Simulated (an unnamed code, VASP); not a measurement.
# HfS2: VASP beside the unnamed code, part 2 of 2

Aim: how closely do two programs agree when they are given the same cell, functional and k mesh? Of the first pair: The cell is taken from a series of runs on this material, whose earlier steps may have relaxed, scaled, displaced or heated it; both programs get it as it stands.

VASP 6.6.1 and the unnamed code.

So far: Set-up; the unnamed code: relaxation of cell and atoms, PBE; VASP: relaxation of cell and atoms, PBE.

## (4) Side by side

Known differences besides the potentials themselves: the data sets hold 38 valence electrons in the unnamed code (on its PAW soft_1 files) and 22 in VASP; the cutoff is 420 eV in the unnamed code and 500 eV in VASP; the unnamed code adds a Pulay correction to the stress that steers its cell, VASP none. Total energies have different zeros and are not compared.

Both answers:

```
                                         quantity  unnamed  VASP  difference
                                      volume (Å³)   79.04  78.59     +0.57 %
edge a after relaxation, in the typed setting (Å)   3.652  3.644     +0.24 %
edge c after relaxation, in the typed setting (Å)   6.843  6.835     +0.10 %
```

## (5) the unnamed code: relaxation, PBE

The two programs are compared at the cell with which this relaxation starts, whose forces are those of its first step.

The structure compared here is the start of the unnamed-code relaxation; VASP solves that cell, so the two are compared at the walk's first step.

File input.yaml:

```yaml
crystal:
  lattice:
    - [3.6336088393, 0.0, 0.0]
    - [-1.8168044197, 3.1467975622, 0.0]
    - [0.0, 0.0, 6.8297034202]
  atoms:
    - { symbol: Hf, position: [0.0, 0.0, 0.0] }
    - { symbol: S, position: [0.6666666667, 0.3333333333, 0.7892674759] }
    - { symbol: S, position: [0.3333333333, 0.6666666667, 0.2107325241] }
kpoints:
  mp_grid: { grid: [9, 9, 4] }
hamiltonian:
  xc: pbe
  pseudopotentials: { kind: paw, paw: { folder: soft_1 } }
scf:
  occupations: { method: fixed }
output:
  forces: true
  stress: true
  eigenvalues: true
relax:
  adjacent_minimum: "off"
  f_tol: 0.001
  max_steps: 60
  cell: { stress_tol: 0.01, fix: [volume] }
```

Command:

```console
$ dft run input.yaml --threads 4 --pin off --max-ram 8192MiB --backend cpu --events-out ev --progress --plain --runs-dir out
```

Numbers of over 12 decimals in the logs are rounded to 6 here.

The program printed:

```text
[...]
Crystal: 3 atoms, lattice volume = 78.092 Å³
Basis set: ecut = 420 eV, 1499 PW (Γ), exchange–correlation on 50×50×96 points (8 copies of the dense FFT grid, shifted against one another)
Bands: 23, of which v1, the nominal top of the filled ones, is band 19 counted from 1 (18 counted from 0)
Symmetry: 12 space group operations
[...]
k-points: 43 of 324
[...]
--- Relaxed structure (4 steps of the walk, 4 accepted, 1 SCFs on fresh bases) ---
[...]
cell:  # Å, volume = 78.0924 Å³
    - [3.651001, 2.9005688681665947e-11, 0]
    - [-1.825501, 3.161860, 0]
    - [0, 0, 6.764789]
  atoms:
    - { symbol: Hf, position: [0, 0, 0] }
    - { symbol: S, position: [0.666667, 0.333333, 0.786128] }
    - { symbol: S, position: [0.333333, 0.666667, 0.213872] }
[key lines of the parts left out:]
SCF converged after 8 iterations
Free energy (F): -17531.055321 eV
Fermi energy:    6.247897 eV
P = ⅓ Tr σ = 0.0403 GPa (0.403 kbar)
```

The job ended after 13 s (4 threads of AMD EPYC (Zen 3), shared host; peak memory 0.45 GiB).

## (6) VASP: single point, PBE, start cell

The same cell, functional and mesh now go to VASP, with its own data sets.

File INCAR:

```
SYSTEM = HfS2
PREC = Accurate
ENCUT = 400
EDIFF = 1E-06
NELM = 120
ISMEAR = 0
SIGMA = 0.01
LREAL = .FALSE.
ALGO = Normal
GGA = PE
NBANDS = 17
LASPH = .TRUE.
LORBIT = 11
LWAVE = .FALSE.
LCHARG = .FALSE.
ISIF = 2
GGA_COMPAT = .FALSE.
EFERMI = MIDGAP
KPAR = 2
```

File POSCAR:

```
HfS2
1.0
    3.6336090000      0.0000000000      0.0000000000
   -1.8168040000      3.1467980000      0.0000000000
    0.0000000000      0.0000000000      6.8297030000
Hf S
1 2
Direct
    0.0000000000      0.0000000000      0.0000000000
    0.6666665362      0.3333334393      0.7892675567
    0.3333331886      0.6666665607      0.2107325897
```

File KPOINTS:

```
Automatic mesh
0
Gamma
9 9 4
0 0 0
```

PAW data sets: Hf_pv and S (PBE family, release 64).

Command:

```console
$ mpirun -np 2 vasp_std
```

The program printed:

```text
[... set-up lines as in an earlier step ...]
 entering main loop
       N       E                     dE             d eps       ncg     rms          rms(c)
DAV:   1     0.820885079505E+02    0.82089E+02   -0.95275E+03  1510   0.915E+02
DAV:   2    -0.196236906042E+02   -0.10171E+03   -0.98686E+02  1899   0.214E+02
DAV:   3    -0.247090607429E+02   -0.50854E+01   -0.50690E+01  2022   0.442E+01
DAV:   4    -0.247763313600E+02   -0.67271E-01   -0.67223E-01  2018   0.587E+00
[...]
DAV:  12    -0.229288627983E+02   -0.94752E-05   -0.34156E-05  1795   0.335E-02    0.428E-02
DAV:  13    -0.229288675652E+02   -0.47670E-05   -0.11370E-05  1704   0.194E-02    0.144E-02
DAV:  14    -0.229288681287E+02   -0.56349E-06   -0.14858E-06  1679   0.849E-03
   1 F= -.22928868E+02 E0= -.22928868E+02  d E =0.000000E+00
```

Parts of OUTCAR (step 6):

```text
  Total        0.3908522      0.3908523      0.3259359      0.0000001      0.0000000     -0.0000000
  in kB        8.0188906      8.0188921      6.6870387      0.0000013      0.0000000     -0.0000000
  external PRESSURE =       7.5749405 kB  Pullay stress =       0.0000000 kB

 POSITION                                       TOTAL-FORCE (eV/Angst)
 -----------------------------------------------------------------------------------
      0.00000      0.00000      0.00000         0.000000     -0.000000      0.000000
      1.81680      1.04893      5.39046         0.000000      0.000000     -0.120111
     -0.00000      2.09786      1.43924        -0.000000     -0.000000      0.120111
 -----------------------------------------------------------------------------------
    total drift:                                0.000525     -0.000000     -0.000584

  FREE ENERGIE OF THE ION-ELECTRON SYSTEM (eV)
  ---------------------------------------------------
  free  energy   TOTEN  =       -22.9288681287 eV

  energy  without entropy=      -22.9288681287  energy(sigma->0) =      -22.92886813

[... 1 part as in an earlier step ...]

[... 2 further parts left out ...]
[key lines of the parts left out:]
E-fermi :   2.4344
```

The run ends at a pressure of 0.76 GPa, with forces up to 0.12 eV/Å.

## (7) Side by side

What differs besides the data sets and the points named for the pairs above, as far as they apply: fixed occupations in the unnamed code, narrow Gaussian smearing in VASP; the data sets hold 38 valence electrons in the unnamed code (on its PAW soft_1 files) and 22 in VASP; the cutoff is 420 eV in the unnamed code and 400 eV in VASP. Total energies have different zeros and are not compared.

Forces (eV/Å; atoms numbered as in POSCAR):

| atom | unnamed code x, y, z | VASP x, y, z |
| --- | --- | --- |
| Hf1 | 0.000, 0.000, 0.000 | 0.000, 0.000, 0.000 |
| S2 | 0.000, 0.000, -0.185 | 0.000, 0.000, -0.120 |
| S3 | 0.000, 0.000, 0.185 | 0.000, 0.000, 0.120 |

The forces differ by 31 meV/Å r.m.s., which is 54.0 % of the r.m.s. force of 0.057 eV/Å (both taken over all components).

## (8) Results

| Property | Result |
| --- | --- |
| difference in volume (relaxation of cell and atoms, PBE) | 0.57 % |
| r.m.s. force difference (single point, PBE, start cell) | 31 meV/Å |

The r.m.s. force difference is 31 meV/Å (single point, PBE, start cell), beyond the 12 meV/Å picked in this series as the mark of a large difference. The data sets hold unlike numbers of valence electrons (38 in the unnamed code and 22 in VASP), so part of the differences may come from the potentials. What causes the difference of the single point, PBE, start cell pair stays open here. Such differences can come from data sets, numerical settings and the points named under the comparisons, not from the functional's error against experiment.

[Lines on the potential files, build, host, timing and source positions are cut from VASP's logs without a mark.]

[Logs are printed without paths, hosts, clocks, repeated set-up lines and the standing remarks that a program may print on its own settings, such as how far it seeks lower states.]

[Hosts, paths, dates, database ids (printed as entryN), source tags and the programs' standing remarks are cut or masked in the printed files.]

[VASP runs that did not converge can be left out without a line of their own.]
